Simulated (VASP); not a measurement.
# KMgH3 (P4/mmm) in VASP: a series of runs

KMgH3 is run at these levels: r2SCAN; tasks: single point.

All numbers are computed with VASP 6.6.1; they aren't measurements. Logs are shortened: lines on timing, memory, paths and dates and some standing lists are left out, and cuts for length are marked.

### 1 The cell of the first run

The structure is tetragonal, space group P4/mmm (No. 123). The conventional cell has a = 4.025 Å, b = 4.025 Å, c = 4.186 Å, α = 90.00°, β = 90.00°, γ = 90.00°. K (site symmetry 4/mmm) has 12 H at 2.85 to 2.90 Å and 8 Mg at 3.53 Å within 3.7 Å. Within 2.7 Å of Mg (site symmetry 4/mmm) lie 6 H at 2.01 to 2.09 Å. H (site symmetry mmm) has 2 Mg at 2.01 Å within 2.7 Å. H (site symmetry 4/mmm) has 2 Mg at 2.09 Å and 4 K at 2.85 Å and 8 H at 2.90 Å within 3.0 Å.

### 2 Single point, r2SCAN (strain +0.000 along x and y, +0.040 along z)

File POSCAR:

```
KMgH3
1.0
    4.0250000000      0.0000000000      0.0000000000
    0.0000000000      4.0250000000      0.0000000000
    0.0000000000      0.0000000000      4.1860000000
K Mg H
1 1 3
Direct
    0.0000000000      0.0000000000      0.0000000000
    0.5000000000      0.5000000000      0.5000000000
    0.0000000000      0.5000000000      0.5000000000
    0.5000000000      0.0000000000      0.5000000000
    0.5000000000      0.5000000000      0.0000000000
```

File INCAR.step1:

```
PREC     = Accurate       # precision mode
ENCUT    = 520            # plane-wave cutoff, eV
ISMEAR   = 0              # smearing method
SIGMA    = 0.05           # smearing width, eV
LREAL    = False          # projectors in reciprocal space
LASPH    = True           # aspherical terms in the spheres
NELM     = 60             # most SCF steps
NBANDS   = 15             # bands
GGA      = PE             # functional
ALGO     = Normal         # electronic algorithm
EDIFF    = 1E-4           # SCF threshold, eV
LWAVE    = True           # write WAVECAR
LCHARG   = False          # write CHGCAR
```

File INCAR.step2:

```
PREC     = Accurate       # precision mode
ENCUT    = 520            # plane-wave cutoff, eV
EDIFF    = 1E-6           # SCF threshold, eV
ISMEAR   = 0              # smearing method
SIGMA    = 0.05           # smearing width, eV
LREAL    = False          # projectors in reciprocal space
LASPH    = True           # aspherical terms in the spheres
NELM     = 60             # most SCF steps
ALGO     = Normal         # electronic algorithm
ISIF     = 2              # what is computed and relaxed
LWAVE    = False          # write WAVECAR
LCHARG   = False          # write CHGCAR
METAGGA  = R2SCAN         # meta-GGA
LMIXTAU  = True         
NBANDS   = 15             # bands
ISTART   = 1
```

File KPOINTS:

```
regular mesh
0
Gamma
  6 6 6
```

Potentials or basis: VASP PAW PBE potentials, release 64 (K_sv, Mg, H).

Run with:

```console
$ cat potpaw_PBE.64/K_sv/POTCAR potpaw_PBE.64/Mg/POTCAR potpaw_PBE.64/H/POTCAR > POTCAR
$ cp INCAR.step1 INCAR
$ mpirun -np 1 vasp_std > vasp.out
$ cp INCAR.step2 INCAR
$ mpirun -np 1 vasp_std > vasp.out
```

OUTCAR:

```text
PREC = Accurate
   ENCUT = 520
   EDIFF = 1E-6
   ISMEAR = 0
   LREAL = False
   LASPH = True
   NELM = 60
   ISIF = 2
   METAGGA = R2SCAN
   ISTART = 1

 ion  position               nearest neighbor table
   1  0.000  0.000  0.000-   2 3.53   2 3.53   2 3.53   2 3.53   2 3.53   2 3.53   2 3.53   2 3.53

   2  0.500  0.500  0.500-   3 2.01   4 2.01   4 2.01   3 2.01   5 2.09   5 2.09   1 3.53   1 3.53
                             1 3.53   1 3.53   1 3.53   1 3.53   1 3.53   1 3.53
   3  0.000  0.500  0.500-   2 2.01   2 2.01
   4  0.500  0.000  0.500-   2 2.01   2 2.01
   5  0.500  0.500  0.000-   2 2.09   2 2.09

  LATTYP: Found a simple tetragonal cell.
 ALAT       =     4.0250000000
 C/A-ratio  =     1.0400000000

  Lattice vectors:

 A1 = (   4.0250000000,   0.0000000000,   0.0000000000)
 A2 = (   0.0000000000,   4.0250000000,   0.0000000000)
 A3 = (   0.0000000000,   0.0000000000,   4.1860000000)

Analysis of symmetry for initial positions (statically):
=====================================================================
 Subroutine PRICEL returns:
 Original cell was already a primitive cell.

 Routine SETGRP: Setting up the symmetry group for a
 simple tetragonal supercell.

 Subroutine GETGRP returns: Found 16 space group operations
 (whereof 16 operations were pure point group operations)
 out of a pool of 16 trial point group operations.

The static configuration has the point symmetry D_4h.

Analysis of symmetry for dynamics (positions and initial velocities):
=====================================================================
 Subroutine PRICEL returns:
 Original cell was already a primitive cell.

 Routine SETGRP: Setting up the symmetry group for a
 simple tetragonal supercell.

 Subroutine GETGRP returns: Found 16 space group operations
 (whereof 16 operations were pure point group operations)
 out of a pool of 16 trial point group operations.

The dynamic configuration has the point symmetry D_4h.

 Subroutine INISYM returns: Found 16 space group operations
 (whereof 16 operations are pure point group operations),
 and found     1 'primitive' translations

----------------------------------------------------------------------------------------

                                     Primitive cell

  volume of cell :      67.8158

  direct lattice vectors                    reciprocal lattice vectors
     4.025000000  0.000000000  0.000000000     0.248447205  0.000000000  0.000000000
     0.000000000  4.025000000  0.000000000     0.000000000  0.248447205  0.000000000
     0.000000000  0.000000000  4.186000000     0.000000000  0.000000000  0.238891543

  length of vectors
     4.025000000  4.025000000  4.186000000     0.248447205  0.248447205  0.238891543

  position of ions in fractional coordinates (direct lattice)
     0.000000000  0.000000000  0.000000000
     0.500000000  0.500000000  0.500000000
     0.000000000  0.500000000  0.500000000
     0.500000000  0.000000000  0.500000000
     0.500000000  0.500000000  0.000000000

  ion indices of the primitive-cell ions
   primitive index   ion index
                 1           1
                 2           2
                 3           3
                 4           4
                 5           5

----------------------------------------------------------------------------------------

 KPOINTS: regular mesh

Automatic generation of k-mesh.
 Grid dimensions read from file:
 generate k-points for:    6    6    6

 Generating k-lattice:

  Cartesian coordinates                     Fractional coordinates (reciprocal lattice)
     0.041407867  0.000000000  0.000000000     0.166666667  0.000000000  0.000000000
     0.000000000  0.041407867  0.000000000     0.000000000  0.166666667  0.000000000
     0.000000000  0.000000000  0.039815257     0.000000000  0.000000000  0.166666667

  Length of vectors
     0.041407867  0.041407867  0.039815257

  Shift w.r.t. Gamma in fractional coordinates (k-lattice)
     0.000000000  0.000000000  0.000000000

 Subroutine IBZKPT returns following result:
[... 46 lines left out ...]
  ---------------------------------------------------
  free energy    TOTEN  =       -22.28633928 eV

  energy without entropy =      -22.28633928  energy(sigma->0) =      -22.28633928

 E-fermi :  -0.4129     XC(G=0):  -8.5547

 val. band max:       -0.6857082506   @ k =   0.0000   0.0000   0.5000
 cond. band min:       2.2448497583   @ k =   0.5000   0.5000   0.5000
 fundamental gap:      2.9305580088
 Fermi energy:        -0.4128551609

 k-point     1 :       0.0000    0.0000    0.0000
  band No.  band energies     occupation
      1     -30.8684      2.00000
      2     -13.5759      2.00000
      3     -13.5493      2.00000
      4     -13.5493      2.00000
      5      -6.0268      2.00000
      6      -1.1759      2.00000
      7      -1.0295      2.00000
      8       5.2518      0.00000
      9       5.8282      0.00000
     10       5.8282      0.00000
     11       7.8357      0.00000
     12       8.2886      0.00000
     13       9.0241      0.00000
     14       9.0241      0.00000
     15       9.2829      0.00000

 k-point     2 :       0.1667    0.0000    0.0000
  band No.  band energies     occupation
      1     -30.8656      2.00000
      2     -13.6066      2.00000
      3     -13.5709      2.00000
      4     -13.5445      2.00000
      5      -5.7673      2.00000
      6      -1.4831      2.00000
      7      -1.0393      2.00000
      8       5.1917      0.00000
      9       5.7608      0.00000
     10       5.9341      0.00000
     11       7.3984      0.00000
     12       8.2713      0.00000
     13       8.9153      0.00000
     14       9.1361      0.00000
     15       9.1996      0.00000
[... 365 lines left out ...]
      3     -13.6710      2.00000
      4     -13.5257      2.00000
      5      -4.3904      2.00000
      6      -2.2999      2.00000
      7      -1.9574      2.00000
      8       4.5088      0.00000
      9       5.5343      0.00000
     10       6.1151      0.00000
     11       7.3950      0.00000
     12       8.5234      0.00000
     13       8.6741      0.00000
     14       9.6562      0.00000
     15       9.7968      0.00000

 k-point    24 :       0.5000    0.0000    0.3333
  band No.  band energies     occupation
      1     -30.8522      2.00000
      2     -13.7396      2.00000
      3     -13.6619      2.00000
      4     -13.5211      2.00000
      5      -3.8540      2.00000
      6      -2.8635      2.00000
      7      -1.9411      2.00000
      8       4.0674      0.00000
      9       5.7985      0.00000
     10       6.3106      0.00000
     11       7.3505      0.00000
     12       7.9515      0.00000
     13       8.9848      0.00000
     14       9.0177      0.00000
     15      10.4150      0.00000

 [... further k-points ...]

------------------------ aborting loop because EDIFF is reached ----------------------------------------

  FORCE on cell =-STRESS in cart. coord.  units (eV):
  Direction    XX          YY          ZZ          XY          YZ          ZX
  --------------------------------------------------------------------------------------
  -------------------------------------------------------------------------------------
  Total       -0.7315154     -0.7315154     -1.4149731      0.0000000      0.0000000      0.0000000
  in kB      -17.2823612    -17.2823612    -33.4293374      0.0000000      0.0000000      0.0000000
  external PRESSURE =     -22.6646866 kB  Pullay stress =       0.0000000 kB

 VOLUME and BASIS-vectors are now :
 -----------------------------------------------------------------------------
  energy-cutoff  :      520.00
  volume of cell :       67.82
      direct lattice vectors                 reciprocal lattice vectors
     4.025000000  0.000000000  0.000000000     0.248447205  0.000000000  0.000000000
     0.000000000  4.025000000  0.000000000     0.000000000  0.248447205  0.000000000
     0.000000000  0.000000000  4.186000000     0.000000000  0.000000000  0.238891543

 POSITION                                       TOTAL-FORCE (eV/Angst)
 -----------------------------------------------------------------------------------
      0.00000      0.00000      0.00000         0.000000      0.000000      0.000000
      2.01250      2.01250      2.09300         0.000000      0.000000      0.000000
      0.00000      2.01250      2.09300         0.000000      0.000000      0.000000
      2.01250      0.00000      2.09300         0.000000      0.000000      0.000000
      2.01250      2.01250      0.00000         0.000000      0.000000      0.000000
 -----------------------------------------------------------------------------------
    total drift:                                0.000000     -0.000000     -0.000000

  FREE ENERGIE OF THE ION-ELECTRON SYSTEM (eV)
  ---------------------------------------------------
  free  energy   TOTEN  =       -22.2863392813 eV

  energy  without entropy=      -22.2863392813  energy(sigma->0) =      -22.28633928
```

Wall time 94 s (1 thread of Intel Xeon Platinum 8488C (Sapphire Rapids), shared host); peak memory 0.2 GiB.

Results:

* Free energy: -22.2863 eV
* Pressure: -2.3 GPa
* Band gap on the k mesh: 2.93 eV (least direct gap 4.86 eV)

Stress tensor (GPa, compression positive):
```
-1.73  0.00  0.00
 0.00 -1.73  0.00
 0.00  0.00 -3.34
```

Caveat: the cell differs from its parent crystal (strain +0.000 along x and y, +0.040 along z); the PAW data sets were made with another functional, which shifts forces and pressure a little. A k mesh can miss the band edges.

### 3 Single point, r2SCAN (strain +0.040 along x and y, +0.000 along z)

Edit POSCAR of step 2 so:

```diff
@@ -2,5 +2,5 @@
 1.0
-    4.0250000000      0.0000000000      0.0000000000
-    0.0000000000      4.0250000000      0.0000000000
-    0.0000000000      0.0000000000      4.1860000000
+    4.1860000000      0.0000000000      0.0000000000
+    0.0000000000      4.1860000000      0.0000000000
+    0.0000000000      0.0000000000      4.0250000000
 K Mg H
```

File INCAR.step1:

```
  PREC = Accurate
  ENCUT = 520
  ISMEAR = 0
  SIGMA = 0.05
  LREAL = F
  LASPH = T
  NELM = 80
  NBANDS = 15
  GGA = PE
  ALGO = Normal
  EDIFF = 1E-4
  LWAVE = T
  LCHARG = F
```

File INCAR.step2:

```
  PREC = Accurate
  ENCUT = 520
  EDIFF = 1E-6
  ISMEAR = 0
  SIGMA = 0.05
  LREAL = F
  LASPH = T
  NELM = 80
  ALGO = Normal
  ISIF = 2
  LWAVE = F
  LCHARG = F
  METAGGA = R2SCAN
  LMIXTAU = T
  NBANDS = 15
  ISTART = 1
```

File KPOINTS:

```
Automatic mesh
0
Gamma
  6 6 6
```

Potentials or basis: VASP PAW PBE potentials, release 64 (K_sv, Mg, H).

Run with:

```console
$ cat potpaw_PBE.64/K_sv/POTCAR potpaw_PBE.64/Mg/POTCAR potpaw_PBE.64/H/POTCAR > POTCAR
$ cp INCAR.step1 INCAR
$ mpirun -np 1 vasp_std > vasp.out
$ cp INCAR.step2 INCAR
$ mpirun -np 1 vasp_std > vasp.out
```

Run time: 77 s. Hardware: 1 thread of Intel Xeon Platinum 8488C (Sapphire Rapids), shared host; peak memory 0.21 GiB.

Results (log left out):

| Quantity | Value |
| --- | --- |
| Free energy | -22.2403 eV |
| Pressure | -3.3 GPa |
| Band gap on the k mesh | 2.81 eV (least direct gap 4.70 eV) |

Stress tensor (GPa, compression positive):
```
-3.83  0.00  0.00
 0.00 -3.83  0.00
 0.00  0.00 -2.36
```

Levels at points of the mesh, in eV from the valence-band top:
| k point | band 5 | band 6 | band 7 | band 8 | band 9 | band 10 |
| --- | --- | --- | --- | --- | --- | --- |
| (0.00, 0.00, 0.00) | -5.20 | -0.44 | -0.32 | 6.00 | 6.00 | 6.58 |
| (0.50, 0.00, 0.00) | -3.76 | -2.53 | 0.00 | 5.71 | 6.25 | 6.51 |
| (0.50, 0.50, 0.00) | -2.82 | -1.84 | -1.84 | 4.20 | 6.56 | 7.78 |
| (0.00, 0.00, 0.50) | -3.52 | -2.59 | -0.01 | 5.81 | 5.81 | 6.52 |
| (0.50, 0.00, 0.50) | -2.59 | -1.97 | -1.77 | 4.23 | 6.39 | 7.37 |
| (0.50, 0.50, 0.50) | -2.03 | -1.89 | -1.89 | 2.81 | 6.05 | 6.05 |

Caveat: the cell differs from its parent crystal (strain +0.040 along x and y, +0.000 along z); the cell stands under tension; the PAW data sets were made with another functional, which shifts forces and pressure a little. A k mesh can miss the band edges.

### 4 Single point, r2SCAN (strain +0.040 along x and y, +0.080 along z)

Edit POSCAR of step 3 so:

```diff
@@ -4,3 +4,3 @@
     0.0000000000      4.1860000000      0.0000000000
-    0.0000000000      0.0000000000      4.0250000000
+    0.0000000000      0.0000000000      4.3470000000
 K Mg H
```

File INCAR.step1:

```
  PREC = Accurate
  ENCUT = 520
  ISMEAR = 0
  SIGMA = 0.05
  LREAL = False
  LASPH = True
  NELM = 60
  NBANDS = 15
  GGA = PE
  ALGO = Normal
  EDIFF = 1E-4
  LWAVE = True
  LCHARG = False
```

File INCAR.step2:

```
  PREC = Accurate
  ENCUT = 520
  EDIFF = 1E-6
  ISMEAR = 0
  SIGMA = 0.05
  LREAL = False
  LASPH = True
  NELM = 60
  ALGO = Normal
  ISIF = 2
  LWAVE = False
  LCHARG = False
  METAGGA = R2SCAN
  LMIXTAU = True
  NBANDS = 15
  ISTART = 1
```

File KPOINTS:

```
regular mesh
0
Gamma
  6 6 6
```

Run with:

```console
$ cat potpaw_PBE.64/K_sv/POTCAR potpaw_PBE.64/Mg/POTCAR potpaw_PBE.64/H/POTCAR > POTCAR
$ cp INCAR.step1 INCAR
$ mpirun -np 1 vasp_std > vasp.out
$ cp INCAR.step2 INCAR
$ mpirun -np 1 vasp_std > vasp.out
```

Wall time 66 s (1 thread of Intel Xeon Platinum 8488C (Sapphire Rapids), shared host); peak memory 0.21 GiB.

Results (log left out):

- Free energy: -22.0958 eV
- Pressure: -5.0 GPa
- Band gap on the k mesh: 2.55 eV (least direct gap 4.29 eV)

Stress tensor (GPa, compression positive):
```
-4.69  0.00  0.00
 0.00 -4.69  0.00
 0.00  0.00 -5.68
```

Levels at points of the mesh, in eV from the valence-band top:
| k point | band 4 | band 5 | band 6 | band 7 | band 8 | band 9 | band 10 | band 11 |
| --- | --- | --- | --- | --- | --- | --- | --- | --- |
| (0.00, 0.00, 0.00) | -13.02 | -4.95 | -0.40 | -0.28 | 5.58 | 6.09 | 6.09 | 8.28 |
| (0.50, 0.00, 0.00) | -13.01 | -3.49 | -2.43 | -0.01 | 5.49 | 5.97 | 6.47 | 7.45 |
| (0.50, 0.50, 0.00) | -13.02 | -2.39 | -1.82 | -1.82 | 4.19 | 5.88 | 7.23 | 7.23 |
| (0.00, 0.00, 0.50) | -13.02 | -3.70 | -2.37 | 0.00 | 5.88 | 5.88 | 6.49 | 7.50 |
| (0.50, 0.00, 0.50) | -13.00 | -2.61 | -1.88 | -1.70 | 4.15 | 6.08 | 7.50 | 7.59 |
| (0.50, 0.50, 0.50) | -13.10 | -1.87 | -1.87 | -1.74 | 2.55 | 5.80 | 5.92 | 5.92 |

Caveat: the cell differs from its parent crystal (strain +0.040 along x and y, +0.080 along z); the cell stands under tension; the PAW data sets were made with another functional, which shifts forces and pressure a little. A k mesh can miss the band edges.

### 5 Single point, r2SCAN (strain +0.080 along x and y, +0.040 along z)

Edit POSCAR of step 4 so:

```diff
@@ -2,5 +2,5 @@
 1.0
-    4.1860000000      0.0000000000      0.0000000000
-    0.0000000000      4.1860000000      0.0000000000
-    0.0000000000      0.0000000000      4.3470000000
+    4.3470000000      0.0000000000      0.0000000000
+    0.0000000000      4.3470000000      0.0000000000
+    0.0000000000      0.0000000000      4.1860000000
 K Mg H
```

File INCAR.step1:

```
PREC = Accurate
ENCUT = 520
ISMEAR = 0
SIGMA = 0.05
LREAL = False
LASPH = True
NELM = 60
NBANDS = 15
GGA = PE
ALGO = Normal
EDIFF = 1E-4
LWAVE = True
LCHARG = False
```

File INCAR.step2:

```
PREC = Accurate
ENCUT = 520
EDIFF = 1E-7
ISMEAR = 0
SIGMA = 0.05
LREAL = False
LASPH = True
NELM = 60
ALGO = Normal
ISIF = 2
LWAVE = False
LCHARG = True
METAGGA = R2SCAN
LMIXTAU = True
LELF = True
LVHAR = True
NBANDS = 15
ISTART = 1
```

File KPOINTS:

```
Automatic mesh
0
Gamma
  6 6 6
```

Run with:

```console
$ cat potpaw_PBE.64/K_sv/POTCAR potpaw_PBE.64/Mg/POTCAR potpaw_PBE.64/H/POTCAR > POTCAR
$ cp INCAR.step1 INCAR
$ mpirun -np 1 vasp_std > vasp.out
$ cp INCAR.step2 INCAR
$ mpirun -np 1 vasp_std > vasp.out
```

Run time: 86 s. Hardware: 1 thread of Intel Xeon Platinum 8488C (Sapphire Rapids), shared host; peak memory 0.22 GiB.

Results (log left out):

```yaml
Free_energy: -21.9999 eV
Pressure: -5.6 GPa
Band_gap_on_the_k_mesh: 2.44 eV (least direct gap 4.15 eV)
```

Stress tensor (GPa, compression positive):
```
-5.93  0.00  0.00
 0.00 -5.93  0.00
 0.00  0.00 -5.02
```

Levels at points of the mesh, in eV from the valence-band top:
```tsv
k point	band 5	band 6	band 7	band 8	band 9	band 10
(0.00, 0.00, 0.00)	-4.81	-0.36	-0.26	5.64	5.64	6.15
(0.50, 0.00, 0.00)	-3.55	-2.30	0.00	5.53	6.01	6.46
(0.50, 0.50, 0.00)	-2.61	-1.73	-1.73	4.11	5.95	7.62
(0.00, 0.00, 0.50)	-3.34	-2.37	0.00	5.63	5.63	6.48
(0.50, 0.00, 0.50)	-2.38	-1.85	-1.67	4.16	5.76	7.25
(0.50, 0.50, 0.50)	-1.85	-1.71	-1.71	2.44	5.76	5.76
```

Caveat: the cell differs from its parent crystal (strain +0.080 along x and y, +0.040 along z); the cell stands under tension; the PAW data sets were made with another functional, which shifts forces and pressure a little.

### 6 Summary

| cell | gap on the mesh (eV) | pressure (GPa) |
| --- | --- | --- |
| a = 4.025, b = 4.025, c = 4.186 Å, 5 atoms | 2.93 | -2.3 |
| a = 4.186, b = 4.186, c = 4.025 Å, 5 atoms | 2.81 | -3.3 |
| a = 4.186, b = 4.186, c = 4.347 Å, 5 atoms | 2.55 | -5.0 |
| a = 4.347, b = 4.347, c = 4.186 Å, 5 atoms | 2.44 | -5.6 |

Alike in all rows: task single point; level r2SCAN; potentials or basis VASP PAW PBE potentials, release 64 (K_sv, Mg, H); no spin polarisation; k mesh 6 × 6 × 6; cutoff (eV) 520; smearing gaussian 0.05 eV.

Caveats: the PAW data sets were made with another functional, which shifts forces and pressure a little; the cell stands under tension (at least some runs).

Total energies depend on the potentials used, so only differences within one code and one set of settings carry meaning.
